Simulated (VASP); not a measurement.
Here is a VASP 6.6.1 calculation.

Contents of INCAR:

```
SYSTEM = Mo2SeS3
PREC = Accurate
ENCUT = 520
EDIFF = 1E-7
ISMEAR = -1
SIGMA = 0.05
LREAL = .False.
LASPH = .True.
NELM = 60
ALGO = Normal
ISIF = 2
LWAVE = .False.
LCHARG = .False.
LDIPOL = .True.
IDIPOL = 3
DIPOL = 0.5 0.5 0.499
GGA = PE
NBANDS = 64
```

The input KPOINTS:

```
regular mesh
0
Gamma
  10 10 1
  0 0 0
```

File POSCAR:

```
Mo2SeS3
1.0
    3.2172830351      0.0000000000      0.0000000000
   -1.6086415175      2.7862488396      0.0000000000
    0.0000000000      0.0000000000     37.8265758807
S Mo Se
6 4 2
Direct
    0.0000000000      0.0000000000      0.1982732993
    0.0000000000      0.0000000000      0.2797883638
    0.3333333300      0.6666666600      0.4556323122
    0.0000000000      0.0000000000      0.5443676878
    0.0000000000      0.0000000000      0.6258827523
    0.3333333300      0.6666666600      0.8017267007
    0.3333333300      0.6666666600      0.2390426991
    0.0000000000      0.0000000000      0.4152099689
    0.3333333300      0.6666666600      0.5851370876
    0.0000000000      0.0000000000      0.7613043574
    0.3333333300      0.6666666600      0.3701955864
    0.3333333300      0.6666666600      0.7162899750
```

Potentials or basis: VASP PAW PBE potentials, release 64 (S, Mo_sv, Se).

Launch:

```bash
$ cat potpaw_PBE.64/S/POTCAR potpaw_PBE.64/Mo_sv/POTCAR potpaw_PBE.64/Se/POTCAR > POTCAR
$ mpirun -np 1 vasp_std > vasp.out
```

(1) Estimate the band gap on the k mesh.

(2) What does it give for the largest force?

Answers

(1) 0.40 eV, indirect (least direct gap 0.55 eV).

(2) 0.223 eV/Å.

Cost: the PBE single point behind this (12 atoms in its input) took 9.5 min of wall time on one MPI rank of Intel Xeon Platinum 8488C (Sapphire Rapids). The host was shared with other jobs.
